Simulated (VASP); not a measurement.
# Gap of Cs2SnI6, level by level, part 3 of 5

How far up the ladder of functionals must one climb to get the gap of Cs2SnI6 right? LASPH is on for some levels and off for others; the table marks which. The start is a cell from a database of measured crystal structures.

VASP 6.6.1, plane waves and PAW; the level of theory is named at each step.

Still holding for the runs below: Spin-orbit coupling is off here; with elements this heavy it splits and shifts levels by tenths of an eV or more.

So far, least gap on mesh and path (eV): step 3 (bands, level PBEsol, k 2×2×2) 0.0646; step 4 (bands, level PBE, k 2×2×2) 0.139.

## (5) Bands with TB-mBJ, k 2×2×2

This step: TB-mBJ; plane waves and PAW (Cs_sv, Sn_d, I) (VASP 6.6.1).

TB-mBJ is a local potential fitted to gaps: it costs far less than a hybrid but gives no energy.

The input, INCAR:

```
SYSTEM = Cs2SnI6
PREC = Accurate
ENCUT = 400
EDIFF = 1E-06
NELM = 150
ISMEAR = 0
SIGMA = 0.02
LREAL = .FALSE.
ALGO = Normal
METAGGA = MBJ
LASPH = .TRUE.
NBANDS = 59
LORBIT = 11
LWAVE = .FALSE.
LCHARG = .FALSE.
NCORE = 8
```

The input, POSCAR:

```
Cs2SnI6
1.0
    0.0000000000      5.8138000000      5.8138000000
    5.8138000000      0.0000000000      5.8138000000
    5.8138000000      5.8138000000      0.0000000000
Cs Sn I
2 1 6
Direct
    0.2500000000      0.2500000000      0.2500000000
    0.7500000000      0.7500000000      0.7500000000
    0.0000000000      0.0000000000      0.0000000000
    0.7546400000      0.2453600000      0.2453600000
    0.2453600000      0.7546400000      0.2453600000
    0.2453600000      0.7546400000      0.7546400000
    0.7546400000      0.2453600000      0.7546400000
    0.2453600000      0.2453600000      0.7546400000
    0.7546400000      0.7546400000      0.2453600000
```

The input, KPOINTS:

```
Automatic mesh
0
Gamma
2 2 2
0 0 0
```

The input, KPOINTS_OPT:

```
Line mode
12
Line-mode
Reciprocal
  0.00000000   0.00000000   0.00000000 GAMMA
  0.50000000   0.00000000   0.50000000 X

  0.50000000   0.00000000   0.50000000 X
  0.50000000   0.25000000   0.75000000 W

  0.50000000   0.25000000   0.75000000 W
  0.37500000   0.37500000   0.75000000 K

  0.37500000   0.37500000   0.75000000 K
  0.00000000   0.00000000   0.00000000 GAMMA

  0.00000000   0.00000000   0.00000000 GAMMA
  0.50000000   0.50000000   0.50000000 L

  0.50000000   0.50000000   0.50000000 L
  0.62500000   0.25000000   0.62500000 U

  0.62500000   0.25000000   0.62500000 U
  0.50000000   0.25000000   0.75000000 W

  0.50000000   0.25000000   0.75000000 W
  0.50000000   0.50000000   0.50000000 L

  0.50000000   0.50000000   0.50000000 L
  0.37500000   0.37500000   0.75000000 K

  0.62500000   0.25000000   0.62500000 U
  0.50000000   0.00000000   0.50000000 X
```

Potentials, in the order of the species: Cs_sv, Sn_d and I (PBE family, release 64).

The run is started by

```bash
> mpirun -np 8 vasp_std
```

Output:

```text
[banner, memory and clock lines left out]
running    8 mpi-ranks, on    1 nodes
[...]
[... a notice as in an earlier step ...]

 [... a notice as in an earlier step ...]

 LDA part: xc-table for (None), standard interpolation
 POSCAR, INCAR and KPOINTS ok, starting setup
[...]
entering main loop
       N       E                     dE             d eps       ncg     rms          rms(c)
DAV:   1     0.360122207548E+04    0.36012E+04   -0.24716E+04   354   0.891E+02
DAV:   2     0.314883679786E+04   -0.45239E+03   -0.42736E+03   418   0.203E+02
DAV:   3     0.308859592390E+04   -0.60241E+02   -0.59608E+02   416   0.891E+01
DAV:   4     0.308648508865E+04   -0.21108E+01   -0.21063E+01   428   0.198E+01
[...]
DAV:  48     0.309329958955E+04    0.27472E-05   -0.25033E-11   195   0.150E-05    0.239E-05
DAV:  49     0.309329959059E+04    0.10444E-05   -0.17836E-11   195   0.126E-05    0.148E-05
DAV:  50     0.309329959105E+04    0.45293E-06   -0.75867E-12   195   0.717E-06
   1 F= 0.30932996E+04 E0= 0.30932996E+04  d E =-.225796E-23
 Start KPOINTS_OPT (optional k-point list driver)
k-point batch [1-3\120]
       N       E                     dE             ncg
DAV:   1     0.299976230180E+03   -0.27315E+03      362
DAV:   2    -0.110983592264E+04   -0.14098E+04      426
DAV:   3    -0.129460811088E+04   -0.18477E+03      433
DAV:   4    -0.130066580342E+04   -0.60577E+01      404
DAV:   5    -0.130090923531E+04   -0.24343E+00      564
DAV:   6    -0.130091131786E+04   -0.20826E-02      444
DAV:   7    -0.130091139316E+04   -0.75299E-04      548
DAV:   8    -0.130091139527E+04   -0.21147E-05      436
DAV:   9    -0.130091139533E+04   -0.51653E-07      268
[...]
k-point batch [118-120\120]
       N       E                     dE             ncg
DAV:   1     0.266914674626E+03   -0.31457E+04      370
DAV:   2    -0.113645667820E+04   -0.14034E+04      434
DAV:   3    -0.131188599284E+04   -0.17543E+03      446
DAV:   4    -0.131765468522E+04   -0.57687E+01      460
DAV:   5    -0.131791024063E+04   -0.25556E+00      588
DAV:   6    -0.131791212096E+04   -0.18803E-02      468
DAV:   7    -0.131791221293E+04   -0.91972E-04      564
DAV:   8    -0.131791221475E+04   -0.18189E-05      460
DAV:   9    -0.131791221482E+04   -0.67518E-07      380
```

Run time: 1.8 min. Hardware: 8 MPI ranks of Intel Xeon 6975P-C (Granite Rapids), shared host; peak memory 1.6 GiB.

OUTCAR, selected parts (step 5):

```text
  Total       52.6419779     52.6419779     52.6419779      0.0000000      0.0000000     -0.0000000
  in kB      214.6013859    214.6013859    214.6013859      0.0000000      0.0000000     -0.0000000
  external PRESSURE =     214.6013859 kB  Pullay stress =       0.0000000 kB

 POSITION                                       TOTAL-FORCE (eV/Angst)
 -----------------------------------------------------------------------------------
      2.90690      2.90690      2.90690        -0.000000     -0.000000     -0.000000
      8.72070      8.72070      8.72070         0.000000     -0.000000      0.000000
      0.00000      0.00000      0.00000         0.000000      0.000000      0.000000
      2.85295      5.81380      5.81380        -0.691625      0.000000      0.000000
      5.81380      2.85295      5.81380         0.000000     -0.691625      0.000000
      8.77465      5.81380      5.81380         0.691625      0.000000      0.000000
      5.81380      8.77465      5.81380         0.000000      0.691625      0.000000
      5.81380      5.81380      2.85295         0.000000      0.000000     -0.691625
      5.81380      5.81380      8.77465         0.000000      0.000000      0.691625
 -----------------------------------------------------------------------------------
    total drift:                               -0.000000     -0.000000     -0.000000

  FREE ENERGIE OF THE ION-ELECTRON SYSTEM (eV)
  ---------------------------------------------------
  free  energy   TOTEN  =      3093.2995910468 eV

  energy  without entropy=     3093.2995910468  energy(sigma->0) =     3093.29959105

[... 2 parts as in an earlier step ...]

[... 1 further part left out ...]
[key lines of the parts left out:]
E-fermi :   2.0586
```

This functional is a potential without an energy, so its energies, forces and stress mean nothing and are not read.

Electronic bands along the path, in eV, zero at the valence-band top; v1 is the highest filled band, c1 the lowest empty one:

```
          point     v4     v3     v2     v1    c1    c2    c3    c4
              Γ  -0.44   0.00   0.00   0.00  0.82  4.77  4.77  4.77
0.45 of the way  -0.54  -0.30  -0.30  -0.01  1.34  4.99  4.99  5.12
              X  -0.64  -0.64  -0.60  -0.02  1.93  5.21  5.21  5.45
0.45 of the way  -0.67  -0.66  -0.58  -0.09  1.93  5.20  5.26  5.44
              W  -0.68  -0.57  -0.33  -0.33  1.93  5.20  5.37  5.37
0.45 of the way  -0.66  -0.57  -0.47  -0.22  1.92  5.09  5.41  5.44
              K  -0.64  -0.59  -0.55  -0.15  1.90  4.99  5.42  5.50
0.55 of the way  -0.40  -0.23  -0.22  -0.13  1.35  4.72  5.03  5.42
              Γ  -0.44   0.00   0.00   0.00  0.82  4.77  4.77  4.77
0.45 of the way  -0.42  -0.14  -0.14  -0.10  1.21  4.61  5.16  5.16
              L  -0.42  -0.34  -0.26  -0.26  1.64  4.33  5.71  5.71
0.45 of the way  -0.49  -0.42  -0.38  -0.24  1.74  4.55  5.59  5.67
              U  -0.64  -0.59  -0.55  -0.15  1.90  4.99  5.42  5.50
0.45 of the way  -0.65  -0.56  -0.49  -0.20  1.91  5.06  5.41  5.46
              W  -0.68  -0.57  -0.33  -0.33  1.93  5.20  5.37  5.37
0.45 of the way  -0.55  -0.55  -0.32  -0.29  1.81  4.73  5.51  5.62
              L  -0.42  -0.34  -0.26  -0.26  1.64  4.33  5.71  5.71
0.45 of the way  -0.49  -0.42  -0.38  -0.24  1.74  4.55  5.59  5.67
              K  -0.64  -0.59  -0.55  -0.15  1.90  4.99  5.42  5.50
      jump to U  -0.64  -0.59  -0.55  -0.15  1.90  4.99  5.42  5.50
0.45 of the way  -0.70  -0.64  -0.58  -0.07  1.93  5.14  5.31  5.44
              X  -0.64  -0.64  -0.60  -0.02  1.93  5.21  5.21  5.45
```

Of the projections kept (Cs, Sn, I), the largest for each band there; the rest of the weight can lie on other orbitals:

```
point      v4      v3      v2      v1      c1       c2       c3       c4
    Γ  I 0.95  I 1.00  I 1.00  I 1.00  I 0.60  Sn 0.52  Sn 0.52  Sn 0.52
    X  I 0.97  I 0.97  I 0.94  I 1.00  I 0.66  Sn 0.55  Sn 0.55  Sn 0.55
    W  I 0.96  I 0.96  I 0.99  I 0.99  I 0.66  Sn 0.54  Sn 0.55  Sn 0.55
    K  I 0.96  I 0.99  I 0.97  I 0.99  I 0.66  Sn 0.56  Sn 0.55  Sn 0.54
    Γ  I 0.95  I 1.00  I 1.00  I 1.00  I 0.60  Sn 0.52  Sn 0.52  Sn 0.52
    L  I 0.97  I 1.00  I 0.98  I 0.98  I 0.64  Sn 0.61  Sn 0.52  Sn 0.52
```

The gap is 0.82 eV, direct at Γ. LDA gave none; this run took 1.4 times the core time.

## (6) Bands with AM05, k 2×2×2

This step: AM05; plane waves and PAW (Cs_sv, Sn_d, I) (VASP 6.6.1).

AM05 is built from the electron gas and the surface model, and does well on lattice constants.

INCAR: that of step 5 with these lines changed.

```diff
@@ -4,3 +4,3 @@
 EDIFF = 1E-06
-NELM = 150
+NELM = 100
 ISMEAR = 0
@@ -9,4 +9,3 @@
 ALGO = Normal
-METAGGA = MBJ
-LASPH = .TRUE.
+GGA = AM
 NBANDS = 59
```

POSCAR is that of step 5.

KPOINTS is that of step 5.

KPOINTS_OPT is that of step 5.

The run is started by

```bash
> mpirun -np 8 vasp_std
```

Output:

```text
[... set-up lines as in an earlier step ...]
 entering main loop
       N       E                     dE             d eps       ncg     rms          rms(c)
DAV:   1     0.504456106179E+03    0.50446E+03   -0.24885E+04   354   0.894E+02
DAV:   2     0.417678000951E+02   -0.46269E+03   -0.43813E+03   418   0.204E+02
DAV:   3    -0.207424064524E+02   -0.62510E+02   -0.61908E+02   419   0.912E+01
DAV:   4    -0.231301627950E+02   -0.23878E+01   -0.23834E+01   444   0.212E+01
[...]
DAV:  12    -0.226701379959E+02   -0.31198E-04   -0.37075E-05   452   0.248E-02    0.892E-03
DAV:  13    -0.226701448428E+02   -0.68469E-05   -0.79227E-06   425   0.885E-03    0.261E-03
DAV:  14    -0.226701458275E+02   -0.98463E-06   -0.13104E-06   348   0.336E-03
   1 F= -.22670146E+02 E0= -.22670146E+02  d E =-.346532E-06
 Start KPOINTS_OPT (optional k-point list driver)
k-point batch [1-3\120]
       N       E                     dE             ncg
DAV:   1     0.256229385621E+03   -0.31689E+03      362
DAV:   2    -0.110689018168E+04   -0.13631E+04      418
DAV:   3    -0.129995203107E+04   -0.19306E+03      414
DAV:   4    -0.130733549391E+04   -0.73835E+01      396
DAV:   5    -0.130761149003E+04   -0.27600E+00      486
DAV:   6    -0.130761508085E+04   -0.35908E-02      444
DAV:   7    -0.130761519183E+04   -0.11098E-03      513
DAV:   8    -0.130761519372E+04   -0.18881E-05      372
DAV:   9    -0.130761519384E+04   -0.12208E-06      273
[...]
k-point batch [118-120\120]
       N       E                     dE             ncg
DAV:   1     0.237467874553E+03   -0.31752E+04      362
DAV:   2    -0.113642153113E+04   -0.13739E+04      426
DAV:   3    -0.132233289192E+04   -0.18591E+03      446
DAV:   4    -0.132942001225E+04   -0.70871E+01      452
DAV:   5    -0.132969915114E+04   -0.27914E+00      572
DAV:   6    -0.132970161680E+04   -0.24657E-02      500
DAV:   7    -0.132970169871E+04   -0.81912E-04      556
DAV:   8    -0.132970169923E+04   -0.51930E-06      420
```

Wall time 74 s (8 MPI ranks); peak memory 1.4 GiB; 9.7 min of CPU time.

From OUTCAR (step 6):

```text
  Total        2.4991185      2.4991185      2.4991185     -0.0000000     -0.0000000     -0.0000000
  in kB       10.1879586     10.1879586     10.1879586     -0.0000000     -0.0000000     -0.0000000
  external PRESSURE =      10.1879586 kB  Pullay stress =       0.0000000 kB

 POSITION                                       TOTAL-FORCE (eV/Angst)
 -----------------------------------------------------------------------------------
      2.90690      2.90690      2.90690        -0.000000     -0.000000     -0.000000
      8.72070      8.72070      8.72070         0.000000     -0.000000     -0.000000
      0.00000      0.00000      0.00000         0.000000     -0.000000     -0.000000
      2.85295      5.81380      5.81380        -0.005311     -0.000000      0.000000
      5.81380      2.85295      5.81380         0.000000     -0.005311      0.000000
      8.77465      5.81380      5.81380         0.005311     -0.000000      0.000000
      5.81380      8.77465      5.81380         0.000000      0.005311      0.000000
      5.81380      5.81380      2.85295         0.000000     -0.000000     -0.005311
      5.81380      5.81380      8.77465         0.000000     -0.000000      0.005311
 -----------------------------------------------------------------------------------
    total drift:                               -0.000000     -0.000000     -0.000000

  FREE ENERGIE OF THE ION-ELECTRON SYSTEM (eV)
  ---------------------------------------------------
  free  energy   TOTEN  =       -22.6701458275 eV

  energy  without entropy=      -22.6701454809  energy(sigma->0) =      -22.67014565

[... 2 parts as in an earlier step ...]

[... 1 further part left out ...]
[key lines of the parts left out:]
E-fermi :   1.9926
```

The electronic bands at the labelled points (eV, zero at the valence-band top; v1 is the highest filled band, c1 the lowest empty one):

```
          point     v4     v3     v2     v1    c1    c2    c3    c4
              Γ  -0.48   0.00   0.00   0.00  0.12  3.99  3.99  3.99
0.45 of the way  -0.60  -0.36  -0.36  -0.01  0.77  4.25  4.25  4.39
              X  -0.72  -0.72  -0.65  -0.03  1.45  4.50  4.50  4.69
0.45 of the way  -0.77  -0.74  -0.64  -0.11  1.45  4.49  4.55  4.70
              W  -0.76  -0.63  -0.39  -0.39  1.45  4.48  4.67  4.67
0.45 of the way  -0.73  -0.63  -0.54  -0.25  1.43  4.35  4.69  4.76
              K  -0.71  -0.68  -0.61  -0.18  1.42  4.24  4.70  4.85
0.55 of the way  -0.44  -0.28  -0.25  -0.15  0.78  3.94  4.31  4.75
              Γ  -0.48   0.00   0.00   0.00  0.12  3.99  3.99  3.99
0.45 of the way  -0.46  -0.17  -0.17  -0.12  0.61  3.80  4.46  4.46
              L  -0.47  -0.38  -0.29  -0.29  1.10  3.46  5.09  5.09
0.45 of the way  -0.55  -0.49  -0.44  -0.27  1.22  3.72  4.94  5.05
              U  -0.71  -0.68  -0.61  -0.18  1.42  4.24  4.70  4.85
0.45 of the way  -0.73  -0.63  -0.57  -0.23  1.43  4.32  4.70  4.78
              W  -0.76  -0.63  -0.39  -0.39  1.45  4.48  4.67  4.67
0.45 of the way  -0.62  -0.62  -0.37  -0.33  1.30  3.93  4.85  4.98
              L  -0.47  -0.38  -0.29  -0.29  1.10  3.46  5.09  5.09
0.45 of the way  -0.55  -0.49  -0.44  -0.27  1.22  3.72  4.94  5.05
              K  -0.71  -0.68  -0.61  -0.18  1.42  4.24  4.70  4.85
      jump to U  -0.71  -0.68  -0.61  -0.18  1.42  4.24  4.70  4.85
0.45 of the way  -0.78  -0.72  -0.64  -0.08  1.44  4.41  4.63  4.70
              X  -0.72  -0.72  -0.65  -0.03  1.45  4.50  4.50  4.69
```

Of the projections kept (Cs, Sn, I), the largest for each band there; the rest of the weight can lie on other orbitals:

```
point      v4      v3      v2      v1      c1       c2       c3       c4
    Γ  I 0.93  I 1.00  I 1.00  I 1.00  I 0.58  Sn 0.51  Sn 0.51  Sn 0.51
    X  I 0.96  I 0.96  I 0.94  I 1.00  I 0.65  Sn 0.56  Sn 0.56  Sn 0.55
    W  I 0.95  I 0.96  I 0.99  I 0.99  I 0.65  Sn 0.54  Sn 0.56  Sn 0.56
    K  I 0.95  I 0.99  I 0.97  I 0.99  I 0.65  Sn 0.57  Sn 0.56  Sn 0.54
    Γ  I 0.93  I 1.00  I 1.00  I 1.00  I 0.58  Sn 0.51  Sn 0.51  Sn 0.51
    L  I 0.97  I 1.00  I 0.98  I 0.98  I 0.63  Sn 0.63  Sn 0.51  Sn 0.51
```

The gap is 0.12 eV, direct at Γ. LDA gave none; the cost is about the same.

## (7) Starting orbitals for the hybrid

This step: PBE; plane waves and PAW (Cs_sv, Sn_d, I) (VASP 6.6.1).

A hybrid converges badly from random orbitals, so a cheap semilocal run writes a WAVECAR on the same mesh first.

The input, INCAR:

```
SYSTEM = Cs2SnI6
PREC = Accurate
ENCUT = 400
EDIFF = 1E-05
NELM = 100
ISMEAR = 0
SIGMA = 0.02
LREAL = .FALSE.
ALGO = Normal
GGA = PE
NBANDS = 46
LORBIT = 11
LWAVE = .TRUE.
LCHARG = .FALSE.
NCORE = 8
```

POSCAR is that of step 6.

KPOINTS is that of step 6.

The run is started by

```bash
> mpirun -np 8 vasp_std
```

Output:

```text
[... set-up lines as in an earlier step ...]
 entering main loop
       N       E                     dE             d eps       ncg     rms          rms(c)
DAV:   1     0.527187333743E+03    0.52719E+03   -0.25369E+04   284   0.114E+03
DAV:   2     0.366832877353E+02   -0.49050E+03   -0.47621E+03   340   0.250E+02
DAV:   3    -0.210455854615E+02   -0.57729E+02   -0.57507E+02   314   0.103E+02
DAV:   4    -0.230848464707E+02   -0.20393E+01   -0.20353E+01   336   0.241E+01
DAV:   5    -0.231629945057E+02   -0.78148E-01   -0.78127E-01   402   0.429E+00    0.733E+00
DAV:   6    -0.226892702256E+02    0.47372E+00   -0.74796E-01   368   0.526E+00    0.518E+00
DAV:   7    -0.226242846693E+02    0.64986E-01   -0.52076E-01   362   0.282E+00    0.128E+00
DAV:   8    -0.226258089893E+02   -0.15243E-02   -0.38728E-02   376   0.113E+00    0.679E-01
DAV:   9    -0.226285572500E+02   -0.27483E-02   -0.56380E-03   338   0.337E-01    0.120E-01
DAV:  10    -0.226286619385E+02   -0.10469E-03   -0.27607E-04   344   0.705E-02    0.528E-02
DAV:  11    -0.226288997224E+02   -0.23778E-03   -0.25615E-04   300   0.692E-02    0.161E-02
DAV:  12    -0.226289188409E+02   -0.19119E-04   -0.25362E-05   296   0.241E-02    0.128E-02
DAV:  13    -0.226289228942E+02   -0.40533E-05   -0.86844E-06   218   0.107E-02
   1 F= -.22628923E+02 E0= -.22628923E+02  d E =-.289364E-07
 writing wavefunctions
```

Wall time 3.6 s (8 MPI ranks); peak memory 1.2 GiB.

OUTCAR, selected parts (step 7):

```text
   k-points           NKPTS =      3   k-points in BZ     NKDIM =      3   number of bands    NBANDS=     46

   NELECT =      74.0000    total number of electrons

 E-fermi :   2.0276

 k-point     1 :       0.0000    0.0000    0.0000
  band No.  band energies     occupation
    ...
     33       1.4775      2.00000
     34       1.4775      2.00000
     35       1.9567      2.00000
     36       1.9567      2.00000
     37       1.9567      2.00000
     38       2.0954      0.00000
     39       5.9771      0.00000
     40       5.9771      0.00000
     41       5.9771      0.00000
     42       6.0906      0.00000
    ...

  Total        4.4095817      4.4095817      4.4095817      0.0000000     -0.0000000      0.0000000
  in kB       17.9761929     17.9761929     17.9761929      0.0000000     -0.0000000      0.0000000
  external PRESSURE =      17.9761929 kB  Pullay stress =       0.0000000 kB

 POSITION                                       TOTAL-FORCE (eV/Angst)
 -----------------------------------------------------------------------------------
      2.90690      2.90690      2.90690        -0.000000      0.000000     -0.000000
      8.72070      8.72070      8.72070        -0.000000     -0.000000      0.000000
      0.00000      0.00000      0.00000         0.000000      0.000000      0.000000
      2.85295      5.81380      5.81380         0.197317      0.000000      0.000000
      5.81380      2.85295      5.81380         0.000000      0.197317      0.000000
      8.77465      5.81380      5.81380        -0.197317      0.000000      0.000000
      5.81380      8.77465      5.81380         0.000000     -0.197317      0.000000
      5.81380      5.81380      2.85295         0.000000      0.000000      0.197317
      5.81380      5.81380      8.77465         0.000000      0.000000     -0.197317
 -----------------------------------------------------------------------------------
    total drift:                               -0.000000     -0.000000     -0.000000

  FREE ENERGIE OF THE ION-ELECTRON SYSTEM (eV)
  ---------------------------------------------------
  free  energy   TOTEN  =       -22.6289228942 eV

  energy  without entropy=      -22.6289228653  energy(sigma->0) =      -22.62892288

[... 7 parts as in an earlier step ...]

[... 6 further parts left out ...]
```

The gap is read on the k-mesh alone, so it is an upper bound where the band edges lie off the mesh.

A gap read on the k-mesh alone can miss the band edges.

This step gave:

```
SCF cycles                     : 13
bands                          : 46
free energy (TOTEN)            : -22.63 eV
Fermi energy                   : 2.028 eV
pressure                       : 1.798 GPa
gap on the k-mesh              : 0.1387 eV
least direct gap on the k-mesh : 0.1387 eV
```

Force by atom:

```
atom  x (eV/Å)  y (eV/Å)  z (eV/Å)   size
 Cs1     0.000     0.000     0.000  0.000
 Cs2     0.000     0.000     0.000  0.000
 Sn3     0.000     0.000     0.000  0.000
  I4     0.197     0.000     0.000  0.197
  I5     0.000     0.197     0.000  0.197
  I6    -0.197     0.000     0.000  0.197
  I7     0.000    -0.197     0.000  0.197
  I8     0.000     0.000     0.197  0.197
  I9     0.000     0.000    -0.197  0.197
```

(Continued in part 4 of 5.)

[Lines on the potential files, build, host, timing and source positions are cut from VASP's logs without a mark.]

[Logs are printed without paths, hosts, clocks, repeated set-up lines and the standing remarks that a program may print on its own settings, such as how far it seeks lower states.]

[Hosts, paths, dates, database ids (printed as entryN), source tags and the programs' standing remarks are cut or masked in the printed files.]

[A measured line is paired with the nearest computed mode of its activity, which favours agreement.]

[In band tables of VASP the shares of atoms and orbitals are scaled to a sum of 1 inside the atoms' spheres.]
